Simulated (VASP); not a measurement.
# VASP on TlCrF3: levels and jobs varied, part 5 of 7

Aim: see what TlCrF3 gives as the level of theory, the job and the settings change. The cell is invented: it takes the structure of a Materials Project entry for KCrF3 (space group 123 there), with some of its atoms replaced by other elements, volume scaled by an estimate. It may not be a known or stable phase.

VASP 6.6.1, plane waves and PAW; the level of theory is named at each step.

So far. Step 4 (Reference run): In this run the pressure is 0.01 GPa, with stress components up to 0.63 GPa and forces up to 0.000 eV/Å, so either the cell is not fully relaxed at these settings or the loop stopped before the stress settled. Step 5 (Relaxing cell and atoms (revPBE + D3): It ends with a largest force of 0.010 eV/Å and a pressure of 0.00 GPa.

### Step 6. Bands along the symmetry lines (BEEF-vdW + SOC, atoms displaced), changed input

This step: BEEF-vdW, spin-orbit coupling, spin-polarised from a ferromagnetic start; plane waves and PAW (Tl_d, Cr_pv, F); invented cell (VASP 6.6.1).

The mesh alone shows little of the dispersion and can miss band extrema, so KPOINTS_OPT adds a path through the symmetry points after the self-consistent cycle. BEEF-vdW is fitted to surface and molecular data. LUSE_VDW switches on a nonlocal correlation term for dispersion. Spin-orbit coupling needs spinors and the noncollinear program, where each band holds one electron. Some settings are moved from the usual, to see what they do.

INCAR reads:

```
SYSTEM = TlCrF3
PREC = Accurate
ENCUT = 520
EDIFF = 1E-06
NELM = 100
ISMEAR = 0
SIGMA = 0.05
LREAL = On
ALGO = VeryFast
GGA = BF
LUSE_VDW = .TRUE.
ZAB_VDW = -1.8867
LASPH = .TRUE.
LNONCOLLINEAR = .TRUE.
MAGMOM = 0 0 0 2.121 2.121 0 0 0 0 0 0 0 0 0 0
NBANDS = 58
GGA_COMPAT = .FALSE.
LSORBIT = .TRUE.
LORBMOM = .TRUE.
ISYM = 3
LMAXMIX = 4
LORBIT = 11
LWAVE = .FALSE.
LCHARG = .FALSE.
KPAR = 2
```

POSCAR reads:

```
TlCrF3
1.0
    4.2086387081      0.0000000000      0.0000000000
    0.0000000000      4.2086387081      0.0000000000
    0.0000000000      0.0000000000      4.3407705160
Tl Cr F
1 1 3
Direct
    0.5035940000      0.4928480000      0.4942710000
    0.0056080000     -0.0066450000     -0.0083030000
   -0.0037460000      0.0072390000      0.4972250000
   -0.0060930000      0.5021750000      0.0021720000
    0.5011880000      0.0029410000      0.0016390000
```

KPOINTS reads:

```
Automatic mesh
0
Gamma
4 4 4
0 0 0
```

KPOINTS_OPT reads:

```
Line mode
16
Line-mode
Reciprocal
  0.00000000   0.00000000   0.00000000 GAMMA
  0.00000000   0.50000000   0.00000000 X

  0.00000000   0.50000000   0.00000000 X
  0.50000000   0.50000000   0.00000000 M

  0.50000000   0.50000000   0.00000000 M
  0.00000000   0.00000000   0.00000000 GAMMA

  0.00000000   0.00000000   0.00000000 GAMMA
  0.00000000   0.00000000   0.50000000 Z

  0.00000000   0.00000000   0.50000000 Z
  0.00000000   0.50000000   0.50000000 R

  0.00000000   0.50000000   0.50000000 R
  0.50000000   0.50000000   0.50000000 A

  0.50000000   0.50000000   0.50000000 A
  0.00000000   0.00000000   0.50000000 Z

  0.00000000   0.50000000   0.00000000 X
  0.00000000   0.50000000   0.50000000 R

  0.50000000   0.50000000   0.00000000 M
  0.50000000   0.50000000   0.50000000 A
```

PAW data sets: Tl_d, Cr_pv and F (PBE family, release 54).

On the command line:

```
$ mpirun -np 2 vasp_ncl
```

The program printed:

```text
[banner, memory and clock lines left out]
running    2 mpi-ranks, on    1 nodes
[...]
**************************************************************************
     Initializing libbeef V0.1.3 with the BEEF-vdW functional.
     **************************************************************************

|                                                                             |
|               ----> ADVICE to this user running VASP <----                  |
|                                                                             |
|     You have switched on vdW-DFT.                                           |
|     This routine was written and supplied by Jiri Klimes. We recommend      |
|     that you carefully read and cite the following publications:            |
|       J. Klimes, D.R. Bowler, A. Michelides                                 |
|          J. Phys.: Cond Matt. 22 022201 (2010)                              |
|       J. Klimes, D.R. Bowler, A. Michelides                                 |
|          Phys. Rev. B. 83, 195131 (2011)                                    |
|     and references therein.                                                 |
|                                                                             |

|                                                                             |
|               ----> ADVICE to this user running VASP <----                  |
|                                                                             |
|     You have a (more or less) 'small supercell' and for smaller cells       |
|     it is recommended to use the reciprocal-space projection scheme!        |
|     The real-space optimization is not efficient for small cells and it     |
|     is also less accurate ...                                               |
|     Therefore, set LREAL=.FALSE. in the INCAR file.                         |
|                                                                             |

 [... a notice as in an earlier step ...]

 LDA part: xc-table for (Slater+PW92), standard interpolation
 POSCAR, INCAR and KPOINTS ok, starting setup
[...]
entering main loop
       N       E                     dE             d eps       ncg     rms          rms(c)
RMM:   1     0.456965433394E+03    0.45697E+03   -0.23457E+04  3712   0.146E+03
RMM:   2     0.763360952815E+02   -0.38063E+03   -0.60938E+03  3712   0.416E+02
RMM:   3     0.408333258685E+02   -0.35503E+02   -0.12769E+03  3712   0.195E+02
RMM:   4    -0.517390573423E+00   -0.41351E+02   -0.36717E+02  3712   0.116E+02
[...]
RMM:  10    -0.160113899956E+02   -0.51595E-01   -0.48960E-01 12350   0.213E+00
RMM:  11    -0.160222764875E+02   -0.10886E-01   -0.98195E-02 13472   0.913E-01
RMM:  12    -0.160253719647E+02   -0.30955E-02   -0.30448E-02 13420   0.396E-01 -----------------------------------------------------------------------------
|                     _     ____    _    _    _____     _                     |
|                    | |   |  _ \  | |  | |  / ____|   | |                    |
|                    | |   | |_) | | |  | | | |  __    | |                    |
|                    |_|   |  _ <  | |  | | | | |_ |   |_|                    |
|                     _    | |_) | | |__| | | |__| |    _                     |
|                    (_)   |____/   \____/   \_____|   (_)                    |
|                                                                             |
|                                                                             |
|     internal error in CHECK_FULL_KPOINTS: KPOINTS_FULL not properly         |
|     initialised                                                             |
|                                                                             |
|     If you are not a developer, you should not encounter this problem.      |
|     Please submit a bug report.                                             |
|                                                                             |

|                     _     ____    _    _    _____     _                     |
|                    | |   |  _ \  | |  | |  / ____|   | |                    |
|                    | |   | |_) | | |  | | | |  __    | |                    |
|                    |_|   |  _ <  | |  | | | | |_ |   |_|                    |
|                     _    | |_) | | |__| | | |__| |    _                     |
|                    (_)   |____/   \____/   \_____|   (_)                    |
|                                                                             |
|                                                                             |
|     internal error in CHECK_FULL_KPOINTS: KPOINTS_FULL not properly         |
|     initialised                                                             |
|                                                                             |
|     If you are not a developer, you should not encounter this problem.      |
|     Please submit a bug report.                                             |
|                                                                             |

1
1
```

The job ended after 83 s (2 MPI ranks of Intel Xeon 6975P-C (Granite Rapids), shared host).

The run ended with an error.

VASP's message: “internal error in CHECK_FULL_KPOINTS: KPOINTS_FULL not properly initialised”. No number of this run is used.

ISYM = 3 is meant for hybrids and fails here together with this job; the default ISYM avoids it.

### Step 7. Elastic tensor by finite strains (BLYP + D2)

This step: BLYP with D2, spin-polarised from a ferromagnetic start (one magnetic atom a cell); plane waves and PAW (Tl_d, Cr_pv, F); invented cell; cell not relaxed at this level (VASP 6.6.1).

IBRION = 6 with ISIF = 3 strains the cell both ways at fixed fractional positions, and adds the ions' share afterwards from the force constants. Stress converges slowly with the basis, so the cutoff is raised. BLYP comes from molecular chemistry and underbinds dense solids. D2 adds a pairwise C6 term with fixed coefficients.

INCAR reads:

```
SYSTEM = TlCrF3
PREC = Accurate
ENCUT = 560
EDIFF = 1E-07
NELM = 100
ISMEAR = -1
SIGMA = 0.1
LREAL = .FALSE.
ALGO = Normal
GGA = B5
ALDAX = 1
AGGAX = 1
AGGAC = 1
ALDAC = 0
IVDW = 10
NBANDS = 31
ISPIN = 2
MAGMOM = 0 3 0 0 0
LMAXMIX = 4
LORBIT = 11
LWAVE = .FALSE.
LCHARG = .FALSE.
KPAR = 2
IBRION = 6
NFREE = 2
POTIM = 0.015
ISIF = 3
NSW = 1
```

POSCAR reads:

```
TlCrF3
1.0
    4.2086387081      0.0000000000      0.0000000000
    0.0000000000      4.2086387081      0.0000000000
    0.0000000000      0.0000000000      4.3407705160
Tl Cr F
1 1 3
Direct
    0.5000000000      0.5000000000      0.5000000000
    0.0000000000      0.0000000000      0.0000000000
    0.0000000000      0.0000000000      0.5000000000
    0.0000000000      0.5000000000      0.0000000000
    0.5000000000      0.0000000000      0.0000000000
```

KPOINTS reads:

```
Automatic mesh
0
Gamma
5 5 5
0 0 0
```

Potentials, in the order of the species: Tl_d, Cr_pv and F (PBE family, release 64).

On the command line:

```
$ mpirun -np 2 vasp_std
```

The program printed:

```text
[banner, memory and clock lines left out]
running    2 mpi-ranks, on    1 nodes
[...]
|                                                                             |
|               ----> ADVICE to this user running VASP <----                  |
|                                                                             |
|     You enforced a specific xc type in the INCAR file but a different       |
|     [... a line on the potential file left out ...]
|     I HOPE YOU KNOW WHAT YOU ARE DOING!                                     |
|                                                                             |

|                                                                             |
|     EEEEEEE  RRRRRR   RRRRRR   OOOOOOO  RRRRRR      ###     ###     ###     |
|     E        R     R  R     R  O     O  R     R     ###     ###     ###     |
|     E        R     R  R     R  O     O  R     R     ###     ###     ###     |
|     EEEEE    RRRRRR   RRRRRR   O     O  RRRRRR       #       #       #      |
|     E        R   R    R   R    O     O  R   R                               |
|     E        R    R   R    R   O     O  R    R      ###     ###     ###     |
|     EEEEEEE  R     R  R     R  OOOOOOO  R     R     ###     ###     ###     |
|                                                                             |
|     vdw_forces_G: ERROR unsupported xc-functional:                          |
|      please define parameter VDW_SR for this functional                     |
|                                                                             |
|       ---->  I REFUSE TO CONTINUE WITH THIS SICK JOB ... BYE!!! <----       |
|                                                                             |

1
1
```

Elapsed: 2.6 s, on 2 MPI ranks.

The run ended with an error.

VASP's message: “vdw_forces_G: ERROR unsupported xc-functional: please define parameter VDW_SR for this functional”. No number of this run is used.

(Part 5 of 7 ends here.)

[Lines on the potential files, build, host, timing and source positions are cut from VASP's logs without a mark.]

[Logs are printed without paths, hosts, clocks, repeated set-up lines and the standing remarks that a program may print on its own settings, such as how far it seeks lower states.]

[Hosts, paths, dates, database ids (printed as entryN), source tags and the programs' standing remarks are cut or masked in the printed files.]

[A measured line is paired with the nearest computed mode of its activity, which favours agreement.]

[In band tables of VASP the shares of atoms and orbitals are scaled to a sum of 1 inside the atoms' spheres.]
